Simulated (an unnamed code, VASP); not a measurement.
## TiRh in two plane-wave programs

Aim: how closely do two programs agree when they are given the same cell, functional and k mesh? The cell is taken from a series of runs on this material, whose earlier steps may have relaxed, scaled, displaced or heated it; both programs get it as it stands.

Main program and level: unnamed code; plane waves, with VASP 6.6.1 beside it; LDA.

### Step 1. The structure

The structure is cubic, space group Pm-3m (No. 221). The conventional cell has a = 3.044 Å, b = 3.044 Å, c = 3.044 Å, α = 90.00°, β = 90.00°, γ = 90.00°. Ti has 8 Rh at 2.64 Å nearest. Nearest to Rh lie 8 Ti at 2.64 Å. Farther neighbours are not listed.

### Step 2. The unnamed code: relaxation of cell and atoms, LDA

The unnamed code runs on its default PAW (the set named soft_2) files.

The relaxed volume is the usual yardstick between codes: in a stiff, nearly cubic crystal its relative difference is about their pressure difference at one cell divided by the bulk modulus.

Input file input.yaml:

```yaml
crystal:
  lattice:
    - [3.0438425795, 0.0, 0.0]
    - [0.0, 3.0438425795, 0.0]
    - [0.0, 0.0, 3.0438425795]
  atoms:
    - { symbol: Ti, position: [0.5, 0.5, 0.5] }
    - { symbol: Rh, position: [0.0, 0.0, 0.0] }
kpoints:
  mp_grid: { grid: [12, 12, 12] }
hamiltonian:
  xc: lda
scf:
  occupations: { method: methfessel_paxton, width: 0.15 }
output:
  forces: true
  stress: true
  eigenvalues: true
relax:
  adjacent_minimum: "off"
  f_tol: 0.001
  max_steps: 60
  cell: { stress_tol: 0.01 }
```

Started as:

```
dft run input.yaml --threads 2 --pin off --max-ram 5120MiB --backend cpu --events-out ev --progress --plain --runs-dir out
```

Numbers of over 12 decimals in the logs are rounded to 6 here.

The program printed:

```text
Engine: dft, x86_64-unknown-linux-gnu
Pseudopotentials: kind: paw
Pseudopotential: Ti, paw, valence charge 12, recommended cutoff 420 eV (normal), Ti.paw
Pseudopotential: Rh, paw, valence charge 17, recommended cutoff 420 eV (normal), Rh.paw
Functional definition: SPW92
  exchange = slater_x
  correlation = pw_c
Crystal: 2 atoms, lattice volume = 28.201 Å³
Basis set: ecut = 420 eV, 515 PW (Γ)
Bands: 19, of which v1, the nominal top of the filled ones, is band 15 counted from 1 (14 counted from 0)
Symmetry: 48 space group operations
Space group: Pm-3m (ITA 221), of the structure as read, at distance tolerance 3.0e-5 Å
k-points: 84 of 1728
Non-local potential: Ti, projectors of the file, l = 0: 3, l = 1: 2, l = 2: 3, l = 3: 1
Non-local potential: Rh, projectors of the file, l = 0: 3, l = 1: 2, l = 2: 2, l = 3: 1
PAW form: soft (Blöchl's): semilocal exchange-correlation on the pseudo side does not see the compensation charge
PAW frozen core: Ti, regenerated for the run's functional, and the local potential with it (the file was generated under x = pbe(κ = 0.804, μ = 0.219515), c = pbe(β = 0.066725))
PAW frozen core: Rh, regenerated for the run's functional, and the local potential with it (the file was generated under x = pbe(κ = 0.804, μ = 0.219515), c = pbe(β = 0.066725))
PAW one-centre angular grid: Ti, 590 points (default); XC on 64 Gauss nodes
PAW one-centre angular grid: Rh, 590 points (default); XC on 64 Gauss nodes
Initial density: superposition of atomic densities (neutral atoms: chi_scale 0, normalization atom), corrected by the library's trained network
Initial wavefunctions: pseudopotential atomic-orbital guess
Functional: x = slater, c = lda
SCF iter   1: F=—  HF=-8730.434553 eV  |F-HF|=—  |Δ(HF+E_count)|=         —  Δρ=1.39e-2  dr2=7.02e-2  ethr=1.77e-3  ⟨swp⟩=4.3  Hψ=6135  notcnv=0
preconditioner: auto → none  [metal: Δε(μ)=0.027 eV  Ē_g=4.894 eV  σ=0.150 eV  W_gap=0.15  n_scr=6 (ndim 8)  ℏωp=25.2 eV  f_vac=0.000  D(μ)=2.77/eV (n_scr^D=32)  sad-step TF]
SCF iter   2: F=—  HF=-8730.429721 eV  |F-HF|=—  |Δ(HF+E_count)|=   4.83e-3  S|Δr|=    0.00e0  Δρ=8.80e-3  dr2=3.30e-2  ethr=2.42e-4  ⟨swp⟩=1.0  Hψ=2268  notcnv=0
SCF iter   3: F=—  HF=-8730.426298 eV  |F-HF|=—  |Δ(HF+E_count)|=   3.42e-3  S|Δr|=    0.00e0  Δρ=2.13e-3  dr2=2.05e-3  ethr=1.14e-4  ⟨swp⟩=1.0  Hψ=1599  notcnv=0
SCF iter   4: F=—  HF=-8730.426099 eV  |F-HF|=—  |Δ(HF+E_count)|=   1.99e-4  S|Δr|=    0.00e0  Δρ=3.44e-4  dr2=1.46e-5  ethr=7.08e-6  ⟨swp⟩=1.4  Hψ=1679  notcnv=0
SCF iter   5: F=—  HF=-8730.426103 eV  |F-HF|=—  |Δ(HF+E_count)|=   4.26e-6  S|Δr|=    0.00e0  Δρ=2.51e-5  dr2=1.32e-7  ethr=5.04e-8  ⟨swp⟩=2.0  Hψ=2160  notcnv=0
SCF iter   6: F=-8730.426103 eV  HF=-8730.426103 eV  |F-HF|=1.46e-9  |Δ(HF+E_count)|=   6.66e-9  S|Δr|=    0.00e0  Δρ=5.36e-6  dr2=2.31e-9  ethr=3.45e-10  ⟨swp⟩=5.0  Hψ=6737  notcnv=0
SCF 1 converged in 6 iterations: F = -8730.426103 eV  dr2 = 2.31e-9
  greatest PAW one-centre occupation: 1.000 electrons in one spin orbital (limit 2), on the Rh atom at site 1 (counted from 0), in its partial waves of l = 0
relax step   1: F+E_penalty+E_count = -8730.42610306 eV  Δ(F+E_penalty+E_count) = +0.000e0 eV  max|allowed force component| = 9.795e-30 eV/Å  Δτ_max = 0.0000 Å  P = -0.042 GPa  Ω = 28.201 Å³  (6 SCF iters, dr2 threshold 1.00e-7 eV, accepted)
[...]
relax step   2: F+E_penalty+E_count = -8730.42610753 eV  Δ(F+E_penalty+E_count) = -4.473e-6 eV  max|allowed force component| = 7.921e-30 eV/Å  Δτ_max = 0.0000 Å  P = +0.027 GPa  Ω = 28.192 Å³  energy of the carried Pulay correction = +4.062e-6 eV  (4 SCF iters, dr2 threshold 4.44e-9 eV, accepted)
[...]
relax step   3: F+E_penalty+E_count = -8730.42610623 eV  Δ(F+E_penalty+E_count) = +1.301e-6 eV  max|allowed force component| = 6.672e-30 eV/Å  Δτ_max = 0.0000 Å  P = -0.000 GPa  Ω = 28.196 Å³  energy of the carried Pulay correction = +2.467e-6 eV  (4 SCF iters, dr2 threshold 1.86e-9 eV, accepted)
[...]
relax step   4: F+E_penalty+E_count = -8730.42609372 eV  Δ(F+E_penalty+E_count) = +1.251e-5 eV  max|allowed force component| = 3.747e-30 eV/Å  Δτ_max = 0.0000 Å  P = +0.000 GPa  Ω = 28.196 Å³  stress off target by 1.14e-4 GPa  SCF on the basis re-selected at this cell (its energy is not comparable with the rows above)  (5 SCF iters)
basis re-selected at this cell: Δ(F+E_penalty+E_count) = +1.251e-5 eV, ΔP = +0.000 GPa vs the last step (what re-selecting the basis moved, of the pressure what is left beyond the Pulay correction that the steps carried, after the strain that the cell walked since its last selection, with what the two solves' SCF thresholds leave and, on support functions, any second-order correction that the steps lacked; it is no m [...]
SCF converged after 5 iterations
Stability not checked: this state was not tested for a lower state beside it, because cold or Methfessel-Paxton smearing, or corrected tetrahedra, fill the levels in a way that the test cannot read (fill_not_monotonic; see scf.lower_state_search)
Free energy (F): -8730.426094 eV
Harris-Foulkes:  -8730.426094 eV  (|F-HF|=1.82e-12)
Internal energy: -8730.426864 eV  (E = F + TS)
E sigma→0 (E₀):  -8730.426286 eV
Entropy (-TS):   0.000770 eV (0.385 meV/atom)
Fermi energy:    19.637211 eV
--- Per-component energies (eV) ---
  E_band       = -229.325366
  E_kinetic    = 849.810830
  E_local      = -2378.744344  (includes V_loc(G=0)·N_el)
  E_nonlocal   = 371.896372
  E_hartree    = 888.055318
  E_xc         = -319.331614
  E_vxc        = -402.494170  (∫ρ·V_xc dr)
  E_paw        = -4462.925337  (= ΣΔE_a)
  E_vpaw       = -445.905545  (= ΣTr[D̂ρ^β])
  E_aug_tail   = 0.000869  (compensation charges beyond the density's cutoff)
  E_ewald      = -3680.137390
  E_core_change = 0.948433  (= ΣΔE_core)
  E_smearing   = 0.000770  (= −TS)
  E_closure    = -0.000000  (closes the sum)
  Σ components = -8730.426094   (vs F -8730.426094, Δ=0.00e0)
--- Forces (eV/Å), atoms counted from 1 ---
  atom   1  Ti     0.00000000     0.00000000     0.00000000
  atom   2  Rh     0.00000000    -0.00000000    -0.00000000
  max |Σ_I F_I| component: 7.23e-30 eV/Å
--- Stress (GPa, compression-positive) ---
        0.000114      -0.000000      -0.000000
       -0.000000       0.000114      -0.000000
       -0.000000      -0.000000       0.000114
  P = ⅓ Tr σ = 0.0001 GPa (0.001 kbar)
--- Band table (eV; the first three rows and the last of 84) ---
  k-point 0: bands = [... 11 lower, 17.0649, 17.0649, 17.0649, 20.4205, 20.4205, 22.2655, 22.2655, 22.2655]
  k-point 1: bands = [... 11 lower, 17.0413, 17.0413, 17.1045, 20.3022, 20.4636, 22.0291, 22.0291, 22.2009]
  k-point 2: bands = [... 11 lower, 16.9797, 16.9797, 17.2175, 19.9691, 20.5759, 21.4756, 21.4756, 22.0200]
  k-point 83: bands = [... 11 lower, 17.6151, 17.6151, 17.6151, 18.8020, 18.8020, 22.1832, 22.1832, 28.1476]
--- Relaxed structure (3 steps of the walk, 3 accepted, 1 SCFs on fresh bases) ---
  F+E_penalty+E_count = -8730.42609372 eV   max|allowed force component| = 3.747e-30 eV/Å   (the final SCF, on the basis selected at the relaxed cell)
  cell:  # Å, volume = 28.1958 Å³
    - [3.043650, 0, 0]
    - [0, 3.043650, 0]
    - [0, 0, 3.043650]
  atoms:
    - { symbol: Ti, position: [0.5, 0.5, 0.5] }
    - { symbol: Rh, position: [0, 0, 0.0] }
```

It took 4 s on 2 threads of Intel Xeon Platinum 8488C (Sapphire Rapids), shared host; peak memory 0.43 GiB.

In the SCF lines HF is the Harris–Foulkes energy and dr2 the Hartree energy of the density residual, in eV; the loop may stop once dr2 is under the threshold and the program's other checks hold. Hψ counts applications of the Hamiltonian.

### Step 3. VASP: relaxation of cell and atoms, LDA

The same cell, functional (in two slightly different forms), mesh and smearing now go to VASP, with its own data sets.

Lines of VASP's logs that name or quote its potential files are left out.

Input file INCAR:

```
SYSTEM = TiRh
PREC = Accurate
ENCUT = 600
EDIFF = 1E-6
ISMEAR = 1
SIGMA = 0.15
LREAL = .FALSE.
LASPH = .TRUE.
NELM = 60
ALGO = Normal
ISIF = 3
LWAVE = .FALSE.
LCHARG = .FALSE.
GGA = CA
IBRION = 2
NSW = 80
EDIFFG = -0.001
```

Input file POSCAR:

```
TiRh
1.0
    3.0438425795      0.0000000000      0.0000000000
    0.0000000000      3.0438425795      0.0000000000
    0.0000000000      0.0000000000      3.0438425795
Ti Rh
1 1
Direct
    0.5000000000      0.5000000000      0.5000000000
    0.0000000000      0.0000000000      0.0000000000
```

Input file KPOINTS:

```
Automatic mesh
0
G
  12 12 12
  0 0 0
```

Potentials, in the order of the species: Ti_sv and Rh_pv (LDA family, release 64).

Started as:

```
mpirun -np 1 vasp_std > vasp.out
```

The program printed:

```text
[banner, memory and clock lines left out]
POSCAR found type information on POSCAR TiRh
 POSCAR found :  2 types and       2 ions
 LDA part: xc-table for (Slater(with rela. corr.)+CA(PZ))
 , standard interpolation
 POSCAR, INCAR and KPOINTS ok, starting setup
 FFT: planning ... GRIDC
 FFT: planning ... GRID_SOFT
 FFT: planning ... GRID
 WAVECAR not read
 entering main loop
N       E                     dE             d eps       ncg     rms          rms(c)
DAV:   1     0.313604663972E+03    0.31360E+03   -0.16887E+04  2856   0.209E+03
DAV:   2     0.113539018686E+01   -0.31247E+03   -0.30898E+03  2979   0.567E+02
DAV:   3    -0.200561063049E+02   -0.21191E+02   -0.20812E+02  4937   0.129E+02
DAV:   4    -0.207932345271E+02   -0.73713E+00   -0.73466E+00  3359   0.202E+01
DAV:   5    -0.208181476741E+02   -0.24913E-01   -0.24907E-01  4208   0.295E+00    0.132E+01
DAV:   6    -0.198014759930E+02    0.10167E+01   -0.20536E+01  3615   0.361E+01    0.117E+01
DAV:   7    -0.189623646383E+02    0.83911E+00   -0.15752E+01  3670   0.265E+01    0.416E+00
DAV:   8    -0.186960943352E+02    0.26627E+00   -0.13329E+00  3953   0.904E+00    0.122E+00
DAV:   9    -0.187087306270E+02   -0.12636E-01   -0.19515E-01  4060   0.284E+00    0.990E-01
DAV:  10    -0.186983839950E+02    0.10347E-01   -0.73860E-02  3662   0.216E+00    0.109E-01
DAV:  11    -0.186986485565E+02   -0.26456E-03   -0.14837E-03  3454   0.418E-01    0.142E-01
DAV:  12    -0.186983548181E+02    0.29374E-03   -0.15816E-03  3829   0.270E-01    0.207E-02
DAV:  13    -0.186983543848E+02    0.43334E-06   -0.25993E-05  3285   0.453E-02    0.701E-03
DAV:  14    -0.186983543158E+02    0.68920E-07   -0.11897E-06  2014   0.140E-02
   1 F= -.18698354E+02 E0= -.18698633E+02  d E =-.186984E+02
       N       E                     dE             d eps       ncg     rms          rms(c)
DAV:   1    -0.187093828781E+02   -0.11028E-01   -0.22003E-01  3026   0.597E+00    0.838E-01
DAV:   2    -0.187087030723E+02    0.67981E-03   -0.19217E-01  3332   0.307E+00    0.908E-01
DAV:   3    -0.186986529553E+02    0.10050E-01   -0.10246E-01  3897   0.229E+00    0.194E-01
DAV:   4    -0.186981283307E+02    0.52462E-03   -0.42129E-03  3496   0.460E-01    0.540E-02
DAV:   5    -0.186981997784E+02   -0.71448E-04   -0.29366E-04  4267   0.936E-02    0.347E-02
DAV:   6    -0.186982540059E+02   -0.54228E-04   -0.99716E-05  4421   0.449E-02    0.184E-02
DAV:   7    -0.186982579850E+02   -0.39791E-05   -0.17554E-05  3744   0.321E-02    0.283E-03
DAV:   8    -0.186982581431E+02   -0.15805E-06   -0.11713E-06  2189   0.723E-03
   2 F= -.18698258E+02 E0= -.18698528E+02  d E =0.961727E-04
       N       E                     dE             d eps       ncg     rms          rms(c)
DAV:   1    -0.187029463534E+02   -0.46884E-02   -0.89159E-02  3022   0.379E+00    0.543E-01
DAV:   2    -0.187026994452E+02    0.24691E-03   -0.80906E-02  3308   0.197E+00    0.566E-01
DAV:   3    -0.186985330157E+02    0.41664E-02   -0.41417E-02  3869   0.145E+00    0.116E-01
DAV:   4    -0.186983560609E+02    0.17695E-03   -0.15528E-03  3499   0.282E-01    0.347E-02
DAV:   5    -0.186983846506E+02   -0.28590E-04   -0.12693E-04  4217   0.577E-02    0.231E-02
DAV:   6    -0.186984061542E+02   -0.21504E-04   -0.40213E-05  4422   0.359E-02    0.794E-03
DAV:   7    -0.186984081919E+02   -0.20377E-05   -0.44389E-06  2941   0.138E-02    0.135E-03
DAV:   8    -0.186984082751E+02   -0.83136E-07   -0.49549E-07  1601   0.429E-03
   3 F= -.18698408E+02 E0= -.18698684E+02  d E =-.539592E-04
[... lines that VASP prints between these steps are left out, but for these:]
 reached required accuracy - stopping structural energy minimisation
```

OUTCAR, selected parts (step 3):

```text
 ion  position               nearest neighbor table
   1  0.500  0.500  0.500-   2 2.64   2 2.64   2 2.64   2 2.64   2 2.64   2 2.64   2 2.64   2 2.64

   2  0.000  0.000  0.000-   1 2.64   1 2.64   1 2.64   1 2.64   1 2.64   1 2.64   1 2.64   1 2.64

----------------------------------------------------------------------------------------

  volume of cell :      28.2011

  direct lattice vectors                    reciprocal lattice vectors
     3.043842580  0.000000000  0.000000000     0.328532102  0.000000000  0.000000000
     0.000000000  3.043842580  0.000000000     0.000000000  0.328532102  0.000000000
     0.000000000  0.000000000  3.043842580     0.000000000  0.000000000  0.328532102

 Following reciprocal coordinates:
            Coordinates               Weight
  0.000000  0.000000  0.000000      1.000000
  0.083333  0.000000  0.000000      6.000000
  0.166667  0.000000  0.000000      6.000000
  0.250000  0.000000  0.000000      6.000000
  0.333333  0.000000  0.000000      6.000000
  0.416667  0.000000  0.000000      6.000000
  0.500000  0.000000  0.000000      3.000000
  0.083333  0.083333  0.000000     12.000000
  0.166667  0.083333  0.000000     24.000000
  0.250000  0.083333  0.000000     24.000000
  0.333333  0.083333  0.000000     24.000000
  0.416667  0.083333  0.000000     24.000000
  0.500000  0.083333  0.000000     12.000000
  0.166667  0.166667  0.000000     12.000000
  0.250000  0.166667  0.000000     24.000000
  0.333333  0.166667  0.000000     24.000000
  0.416667  0.166667  0.000000     24.000000
  0.500000  0.166667  0.000000     12.000000
  0.250000  0.250000  0.000000     12.000000
  0.333333  0.250000  0.000000     24.000000
  0.416667  0.250000  0.000000     24.000000
  0.500000  0.250000  0.000000     12.000000
  0.333333  0.333333  0.000000     12.000000
  0.416667  0.333333  0.000000     24.000000
 [... further k-points ...]
   k-points           NKPTS =     84   k-points in BZ     NKDIM =     84   number of bands    NBANDS=     17
[...]
3     -35.2465      2.00000
      4     -35.2377      2.00000
      5     -22.1190      2.00000
      6     -21.8607      2.00000
      7     -21.8444      2.00000
      8       6.5219      2.00000
      9       7.2296      2.00000
     10       7.5275      2.00000
     11       8.5479      2.00000
     12       8.8406      2.00000
     13       9.3752      2.00000
     14      10.4183      2.00000
     15      11.5506      0.46475
     16      12.0285     -0.00001
     17      12.3436     -0.00000

 k-point    14 :       0.1667    0.1667    0.0000
  band No.  band energies     occupation
      1     -45.3360      2.00000
      2     -35.2784      2.00000
      3     -35.2706      2.00000
      4     -35.2453      2.00000
      5     -21.9256      2.00000
      6     -21.9040      2.00000
      7     -21.8469      2.00000
      8       4.7447      2.00000
      9       6.3279      2.00000
     10       6.5573      2.00000
     11       8.5506      2.00000
     12       8.6960      2.00000
     13       9.2643      2.00000
     14      11.9107     -0.00075
     15      12.3189     -0.00000
     16      12.6473     -0.00000
     17      12.6547     -0.00000

 k-point    15 :       0.2500    0.1667    0.0000
  band No.  band energies     occupation
      1     -45.3303      2.00000
      2     -35.3011      2.00000
      3     -35.2718      2.00000
      4     -35.2421      2.00000
      5     -21.9817      2.00000
      6     -21.9077      2.00000
      7     -21.8444      2.00000
      8       5.2786      2.00000
      9       6.5541      2.00000
     10       6.9743      2.00000
     11       8.4050      2.00000
     12       8.6022      2.00000
     13       9.2357      2.00000
     14      11.6904     -0.07035
     15      12.1548     -0.00000
     16      12.4159     -0.00000
     17      12.4621     -0.00000

 k-point    16 :       0.3333    0.1667    0.0000
  band No.  band energies     occupation
      1     -45.3247      2.00000
      2     -35.3266      2.00000
      3     -35.2703      2.00000
      4     -35.2390      2.00000
      5     -22.0445      2.00000
      6     -21.9042      2.00000
      7     -21.8419      2.00000
      8       5.8529      2.00000
      9       6.7954      2.00000
     10       7.3729      2.00000
     11       8.3206      2.00000
     12       8.6752      2.00000
     13       9.0900      2.00000
     14      11.3438      2.05795
     15      11.8036     -0.01481
     16      12.4042     -0.00000
     17      12.6355     -0.00000

 [... further k-points ...]

------------------------ aborting loop because EDIFF is reached ----------------------------------------

  FORCE on cell =-STRESS in cart. coord.  units (eV):
  Direction    XX          YY          ZZ          XY          YZ          ZX
  --------------------------------------------------------------------------------------
  augment   162.85537   162.85537   162.85537     0.00000    -0.00000    -0.00000
  -------------------------------------------------------------------------------------
  Total       -0.0017765     -0.0017765     -0.0017765     -0.0000000     -0.0000000      0.0000000
  in kB       -0.1007628     -0.1007628     -0.1007628     -0.0000000     -0.0000000      0.0000000
  external PRESSURE =      -0.1007628 kB  Pullay stress =       0.0000000 kB

 VOLUME and BASIS-vectors are now :
 -----------------------------------------------------------------------------
  energy-cutoff  :      600.00
  volume of cell :       28.25
      direct lattice vectors                 reciprocal lattice vectors
     3.045483532  0.000000000 -0.000000000     0.328355084 -0.000000000  0.000000000
     0.000000000  3.045483532  0.000000000    -0.000000000  0.328355084 -0.000000000
    -0.000000000  0.000000000  3.045483532     0.000000000 -0.000000000  0.328355084

 POSITION                                       TOTAL-FORCE (eV/Angst)
 -----------------------------------------------------------------------------------
      1.52274      1.52274      1.52274         0.000000      0.000000      0.000000
      0.00000      0.00000      0.00000        -0.000000     -0.000000      0.000000
 -----------------------------------------------------------------------------------
    total drift:                                0.000000      0.000000     -0.000000

  FREE ENERGIE OF THE ION-ELECTRON SYSTEM (eV)
  ---------------------------------------------------
  free  energy   TOTEN  =       -18.6984082751 eV

  energy  without entropy=      -18.6992349315  energy(sigma->0) =      -18.69868383

 reached required accuracy - stopping structural energy minimisation

[... 8 further parts left out ...]
```

CONTCAR:

```
TiRh
   1.00000000000000
     3.0454835321990101    0.0000000000000000   -0.0000000000000000
     0.0000000000000000    3.0454835321990101    0.0000000000000000
    -0.0000000000000000    0.0000000000000000    3.0454835321990101
  Ti              Rh
     1     1
Direct
     0.5000000000000000    0.5000000000000000    0.5000000000000000
     0.0000000000000000    0.0000000000000000    0.0000000000000000
```

### Step 4. Differences

Known differences besides the potentials themselves: the two LDA forms differ slightly; the data sets hold 29 valence electrons in the unnamed code (on its default PAW (the set named soft_2) files) and 27 in VASP; the cutoff is 420 eV in the unnamed code and 600 eV in VASP; VASP's log shows a relativistic correction to its local exchange, the unnamed code's none; the unnamed code adds a Pulay correction to the stress that steers its cell, VASP none. Total energies have different zeros and are not compared.

Compared:

```tsv
quantity	unnamed code	VASP	difference
volume (Å³)	28.20	28.25	-0.18 %
edge a after relaxation, in the typed setting (Å)	3.044	3.046	-0.06 %
```

### Step 5. Results

```yaml
difference_in_volume_relaxation_of_cell_and_atoms_lda: -0.18 %
```

In words: The difference in volume is -0.18 % (relaxation of cell and atoms, LDA), within the 1.2 % picked in this series as the mark of a large difference, as far as the stopping tolerances let one tell. The data sets hold unlike numbers of valence electrons (29 in the unnamed code and 27 in VASP), so part of the differences may come from the potentials. Such differences can come from data sets, numerical settings and the points named under the comparisons, not from the functional's error against experiment.

[Lines on the potential files, build, host, timing and source positions are cut from VASP's logs without a mark.]

[Logs are printed without paths, hosts, clocks, repeated set-up lines and the standing remarks that a program may print on its own settings, such as how far it seeks lower states.]

[Hosts, paths, dates, database ids (printed as entryN), source tags and the programs' standing remarks are cut or masked in the printed files.]

[VASP runs that did not converge can be left out without a line of their own.]
